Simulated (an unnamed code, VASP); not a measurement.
# Cross-check of MnS (Rambergite) between VASP and the unnamed code

Wanted: the spread between two codes on one cell, functional and k mesh.

Calculated with the unnamed code; plane waves, with VASP 6.6.1 beside it; single point at PBE, DFT+U.

The database entry behind the starting cell differs from later determinations by our own check (about 0.3 % short against later determinations), so it need not match the best structure at ambient conditions.

### 1. Starting point

The structure is hexagonal, space group P6_3mc (No. 186). The conventional cell has a = 3.976 Å, b = 3.976 Å, c = 6.432 Å, α = 90.00°, β = 90.00°, γ = 120.00°. Mn has 4 S at 2.41 to 2.48 Å nearest. S has 4 Mn at 2.41 to 2.48 Å nearest. Farther neighbours and most contacts between anions are not listed.

As a file:

```
Mn S
1.0
     3.97600    0.00000    0.00000
    -3.97600    6.88663    0.00000
     0.00000    0.00000    6.43200
Mn S
4 4
Direct
  0.33333 0.33333 0.00000
  0.33333 0.83333 0.00000
  0.66667 0.16667 0.50000
  0.66667 0.66667 0.50000
  0.33333 0.33333 0.38500
  0.33333 0.83333 0.38500
  0.66667 0.16667 0.88500
  0.66667 0.66667 0.88500
```

### 2. VASP: single point, PBE, DFT+U

A single point gives forces, pressure and levels at one fixed geometry, so differences don't come from the geometry; what else differs is listed under the comparison.

Lines of VASP's logs that name or quote its potential files are left out.

Contents of INCAR:

```
SYSTEM = MnS
PREC = Accurate
ENCUT = 350
EDIFF = 1E-06
NELM = 150
ISMEAR = -1
SIGMA = 0.1
LREAL = .FALSE.
ALGO = Normal
GGA = PE
NBANDS = 52
ISPIN = 2
MAGMOM = 4.5 -4.5 -4.5 4.5 0 0 0 0
LDAU = .TRUE.
LDAUTYPE = 2
LDAUL = 2 -1
LDAUU = 4 0
LDAUJ = 0 0
LDAUPRINT = 1
LASPH = .TRUE.
LMAXMIX = 4
LORBIT = 11
LWAVE = .FALSE.
LCHARG = .TRUE.
KPAR = 4
AMIX = 0.2
BMIX = 1E-04
AMIX_MAG = 0.8
BMIX_MAG = 1E-04
```

Contents of POSCAR:

```
MnS
1.0
    3.9760000000      0.0000000000      0.0000000000
   -3.9760000000      6.8866340108      0.0000000000
    0.0000000000      0.0000000000      6.4320000000
Mn S
4 4
Direct
    0.3333333333      0.3333333334      0.0000000000
    0.3333333333      0.8333333333      0.0000000000
    0.6666666667      0.1666666666      0.5000000000
    0.6666666667      0.6666666666      0.5000000000
    0.3333333333      0.3333333334      0.3850000000
    0.3333333333      0.8333333333      0.3850000000
    0.6666666667      0.1666666666      0.8850000000
    0.6666666667      0.6666666666      0.8850000000
```

Contents of KPOINTS:

```
Automatic mesh
0
Gamma
10 5 6
0 0 0
```

Potentials, in the order of the species: Mn_pv and S (PBE family, release 64).

Command:

```console
$ mpirun -np 4 vasp_std
```

Numbers of over 12 decimals in the logs are rounded to 6 here.

Log:

```text
[banner, memory and clock lines left out]
running    4 mpi-ranks, on    1 nodes
 distrk:  each k-point on    1 cores,    4 groups
 distr:  one band on    1 cores,    1 groups

 POSCAR found type information on POSCAR MnS
 POSCAR found :  2 types and       8 ions
 LDA part: xc-table for (Slater+PW92), standard interpolation
 POSCAR, INCAR and KPOINTS ok, starting setup
 FFT: planning ... GRIDC
 FFT: planning ... GRID_SOFT
 FFT: planning ... GRID
 WAVECAR not read
 entering main loop
       N       E                     dE             d eps       ncg     rms          rms(c)
DAV:   1     0.697735151668E+03    0.69774E+03   -0.34383E+04 17400   0.116E+03
DAV:   2     0.170158415322E+02   -0.68072E+03   -0.64591E+03 15580   0.367E+02
DAV:   3    -0.489599968250E+02   -0.65976E+02   -0.64818E+02 18224   0.118E+02
DAV:   4    -0.513531405202E+02   -0.23931E+01   -0.23839E+01 18220   0.217E+01
DAV:   5    -0.513994335056E+02   -0.46293E-01   -0.46272E-01 17952   0.355E+00    0.201E+01
DAV:   6    -0.521779100530E+02   -0.77848E+00   -0.13261E+01 18032   0.263E+01    0.194E+01
DAV:   7    -0.521330185296E+02    0.44892E-01   -0.51706E+00 18900   0.143E+01    0.176E+01
DAV:   8    -0.521155039211E+02    0.17515E-01   -0.15477E+00 16880   0.585E+00    0.104E+01
DAV:   9    -0.521121250238E+02    0.33789E-02   -0.96816E-02 18196   0.348E+00    0.720E+00
DAV:  10    -0.521178901129E+02   -0.57651E-02   -0.12043E-01 18224   0.159E+00    0.157E+00
DAV:  11    -0.521112889097E+02    0.66012E-02   -0.31909E-02 19712   0.163E+00    0.594E-01
DAV:  12    -0.521119797830E+02   -0.69087E-03   -0.14720E-02 15712   0.952E-01    0.366E-01
DAV:  13    -0.521123660294E+02   -0.38625E-03   -0.26618E-03 19704   0.431E-01    0.403E-01
DAV:  14    -0.521122183443E+02    0.14769E-03   -0.79802E-04 16940   0.280E-01    0.106E-01
DAV:  15    -0.521122446361E+02   -0.26292E-04   -0.50154E-04 19468   0.129E-01    0.557E-02
DAV:  16    -0.521122380493E+02    0.65868E-05   -0.51696E-05 18300   0.335E-02    0.132E-02
DAV:  17    -0.521122377696E+02    0.27967E-06   -0.37875E-06 16444   0.172E-02
   1 F= -.52112238E+02 E0= -.52112238E+02  d E =-.297449E-06  mag=     0.0000
```

Parts of OUTCAR (step 2):

```text
ion  position               nearest neighbor table
   1  0.333  0.333  0.000-   8 2.41   7 2.41   7 2.41   5 2.48
   2  0.333  0.833  0.000-   7 2.41   8 2.41   8 2.41   6 2.48
   3  0.667  0.167  0.500-   6 2.41   5 2.41   5 2.41   7 2.48
   4  0.667  0.667  0.500-   5 2.41   6 2.41   6 2.41   8 2.48
   5  0.333  0.333  0.385-   4 2.41   3 2.41   3 2.41   1 2.48
   6  0.333  0.833  0.385-   3 2.41   4 2.41   4 2.41   2 2.48
   7  0.667  0.167  0.885-   2 2.41   1 2.41   1 2.41   3 2.48
   8  0.667  0.667  0.885-   1 2.41   2 2.41   2 2.41   4 2.48

  LATTYP: Found a simple orthorhombic cell.
 ALAT       =     3.9760000000
 B/A-ratio  =     1.6177062374
 C/A-ratio  =     1.7320508075

 Subroutine GETGRP returns: Found  4 space group operations
 (whereof  2 operations were pure point group operations)

The static configuration has the point symmetry C_1h.
 The point group associated with its full space group is C_2v.

 Found     72 irreducible k-points:

   k-points           NKPTS =     72   k-points in BZ     NKDIM =     72   number of bands    NBANDS=     52

   dimension x,y,z NGX =    24 NGY =   50 NGZ =   40
   dimension x,y,z NGXF=    48 NGYF=  100 NGZF=   80

   ENCUT  =  350.0 eV  25.72 Ry    5.07 a.u.   6.07 12.13  9.81*2*pi/ulx,y,z

   NELECT =      76.0000    total number of electrons

 k-points in reciprocal lattice and weights: Automatic mesh
   0.00000000  0.00000000  0.00000000       0.003
   0.10000000  0.00000000  0.00000000       0.013
   0.20000000  0.00000000  0.00000000       0.013
   0.30000000  0.00000000  0.00000000       0.013
   0.40000000  0.00000000  0.00000000       0.013
   0.50000000  0.00000000  0.00000000       0.003
   0.00000000  0.20000000  0.00000000       0.007
   0.10000000  0.20000000  0.00000000       0.013
   0.20000000  0.20000000  0.00000000       0.013
[...]
0.50000000  0.40000000  0.50000000       0.007
  -0.40000000  0.40000000  0.50000000       0.007

[...]
o =  0.0666  v =  0.0000  0.0000  0.0000  0.0000  0.0000 -0.8577  0.0000  0.0000  0.5141 -0.0000      0.0000  0.0000  0.0000  0.0000  0.0000  0.0000  0.0000  0.0000  0.0000  0.0000
  o =  0.0703  v =  0.0000  0.0000  0.0000  0.0000  0.0000  0.0000  0.5180  0.0748 -0.0000 -0.8521      0.0000  0.0000  0.0000  0.0000  0.0000  0.0000  0.0000  0.0000  0.0000  0.0000
  o =  0.9307  v =  0.5507  0.0000  0.0000  0.8347  0.0000  0.0000  0.0000  0.0000  0.0000  0.0000      0.0000  0.0000  0.0000  0.0000  0.0000  0.0000  0.0000  0.0000  0.0000  0.0000
  o =  0.9315  v =  0.0000  0.8395 -0.1005 -0.0000  0.5340  0.0000  0.0000  0.0000  0.0000  0.0000      0.0000  0.0000  0.0000  0.0000  0.0000  0.0000  0.0000  0.0000  0.0000  0.0000
  o =  0.9320  v =  0.0000 -0.5407 -0.0564 -0.0000  0.8393  0.0000  0.0000  0.0000  0.0000  0.0000      0.0000  0.0000  0.0000  0.0000  0.0000  0.0000  0.0000  0.0000  0.0000  0.0000
  o =  0.9345  v = -0.8347  0.0000  0.0000  0.5507  0.0000  0.0000  0.0000  0.0000  0.0000  0.0000      0.0000  0.0000  0.0000  0.0000  0.0000  0.0000  0.0000  0.0000  0.0000  0.0000
  o =  0.9364  v =  0.0000  0.0542  0.9933 -0.0000  0.1017  0.0000  0.0000  0.0000  0.0000  0.0000      0.0000  0.0000  0.0000  0.0000  0.0000  0.0000  0.0000  0.0000  0.0000  0.0000

 average (electrostatic) potential at core
       1 -70.6930       2 -70.6930       3 -70.6930       4 -70.6930       5 -87.0033
       6 -87.0033       7 -87.0033       8 -87.0033

 E-fermi :   4.6629

 spin component 1
 k-point     1 :       0.0000    0.0000    0.0000
  band No.  band energies     occupation
    ...
     34       2.5197      1.00000
     35       2.8696      1.00000
     36       2.9480      1.00000
     37       3.0353      1.00000
     38       3.1072      1.00000
     39       6.0153      0.00000
     40       6.3302      0.00000
     41       6.8229      0.00000
     42       7.0792      0.00000
     43       7.1517      0.00000
    ...

 k-point     2 :       0.1000    0.0000    0.0000
  band No.  band energies     occupation
    ...
     34       2.3390      1.00000
     35       2.7482      1.00000
     36       2.7905      1.00000
     37       2.9098      1.00000
     38       2.9484      1.00000
     39       6.3459      0.00000
     40       6.4306      0.00000
     41       6.8630      0.00000
     42       6.9670      0.00000
     43       6.9892      0.00000
    ...

 k-point     3 :       0.2000    0.0000    0.0000
  band No.  band energies     occupation
    ...
     34       1.9668      1.00000
     35       2.3416      1.00000
     36       2.4417      1.00000
     37       2.8040      1.00000
     38       2.8118      1.00000
     39       6.4649      0.00000
     40       6.7296      0.00000
     41       6.7784      0.00000
     42       6.8478      0.00000
     43       7.0673      0.00000
    ...

 k-point     4 :       0.3000    0.0000    0.0000
  band No.  band energies     occupation
    ...
     34       1.8418      1.00000
     35       2.0671      1.00000
     36       2.1702      1.00000
     37       2.5987      1.00000
     38       2.7390      1.00000
     39       6.4140      0.00000
     40       6.5764      0.00000
     41       6.6326      0.00000
     42       6.7112      0.00000
     43       7.0080      0.00000
    ...

 k-point     5 :       0.4000    0.0000    0.0000
  band No.  band energies     occupation
    ...
     34       1.6934      1.00000
     35       1.9055      1.00000
     36       2.0959      1.00000
     37       2.3292      1.00000
     38       2.7888      1.00000
     39       6.2698      0.00000
     40       6.3663      0.00000
     41       6.4632      0.00000
     42       6.6172      0.00000
     43       7.0485      0.00000
    ...

 k-point     6 :       0.5000    0.0000    0.0000
  band No.  band energies     occupation
    ...
     34       1.6932      1.00000
     35       1.8289      1.00000
     36       2.0739      1.00000
     37       2.1903      1.00000
     38       2.8567      1.00000
     39       6.1388      0.00000
     40       6.3102      0.00000
     41       6.4938      0.00000
     42       6.5066      0.00000
     43       7.0939      0.00000
    ...

  Total        4.4379201      3.7957021      1.7512075      0.0000000      0.0000000      0.0000000
  in kB       40.3729651     34.5305339     15.9312105      0.0000000      0.0000000      0.0000000
  external PRESSURE =      30.2782365 kB  Pullay stress =       0.0000000 kB

  energy-cutoff  :      350.00
  volume of cell :      176.12
      direct lattice vectors                 reciprocal lattice vectors
     3.976000000  0.000000000  0.000000000     0.251509054  0.145208820  0.000000000
    -3.976000000  6.886634011  0.000000000     0.000000000  0.145208820  0.000000000
     0.000000000  0.000000000  6.432000000     0.000000000  0.000000000  0.155472637

 POSITION                                       TOTAL-FORCE (eV/Angst)
 -----------------------------------------------------------------------------------
     -0.00000      2.29554      0.00000         0.000000      0.008068      0.239491
     -1.98800      5.73886      0.00000         0.000000      0.008068      0.239491
      1.98800      1.14777      3.21600        -0.000000     -0.008068      0.239491
      0.00000      4.59109      3.21600        -0.000000     -0.008068      0.239491
     -0.00000      2.29554      2.47632         0.000000      0.031689     -0.239491
     -1.98800      5.73886      2.47632         0.000000      0.031689     -0.239491
      1.98800      1.14777      5.69232        -0.000000     -0.031689     -0.239491
      0.00000      4.59109      5.69232        -0.000000     -0.031689     -0.239491
 -----------------------------------------------------------------------------------
    total drift:                               -0.000001     -0.000003     -0.001100

  FREE ENERGIE OF THE ION-ELECTRON SYSTEM (eV)
  ---------------------------------------------------
  free  energy   TOTEN  =       -52.1122377696 eV

  energy  without entropy=      -52.1122374722  energy(sigma->0) =      -52.11223762

 total charge
# of ion       s       p       d       tot
------------------------------------------
    1        0.262   6.210   4.891  11.362
    2        0.262   6.210   4.891  11.362
    3        0.262   6.210   4.891  11.362
    4        0.262   6.210   4.891  11.362
    5        1.312   2.482   0.000   3.793
    6        1.312   2.482   0.000   3.793
    7        1.312   2.482   0.000   3.793
    8        1.312   2.482   0.000   3.793
--------------------------------------------------
tot          6.293  34.765  19.563  60.621

 magnetization (x)
# of ion       s       p       d       tot
------------------------------------------
    1        0.033   0.045   4.411   4.489
    2       -0.033  -0.045  -4.411  -4.489
    3       -0.033  -0.045  -4.411  -4.489
    4        0.033   0.045   4.411   4.489
    5        0.000   0.001   0.000   0.002
    6       -0.000  -0.001   0.000  -0.002
    7       -0.000  -0.001   0.000  -0.002
    8        0.000   0.001   0.000   0.002
--------------------------------------------------
tot          0.000   0.000  -0.000  -0.000

[... 1 further part left out ...]
```

The run ends at a pressure of 3.03 GPa, with forces up to 0.24 eV/Å.

[end of part 1 of 2]

[Lines on the potential files, build, host, timing and source positions are cut from VASP's logs without a mark.]

[Logs are printed without paths, hosts, clocks, repeated set-up lines and the standing remarks that a program may print on its own settings, such as how far it seeks lower states.]

[Hosts, paths, dates, database ids (printed as entryN), source tags and the programs' standing remarks are cut or masked in the printed files.]
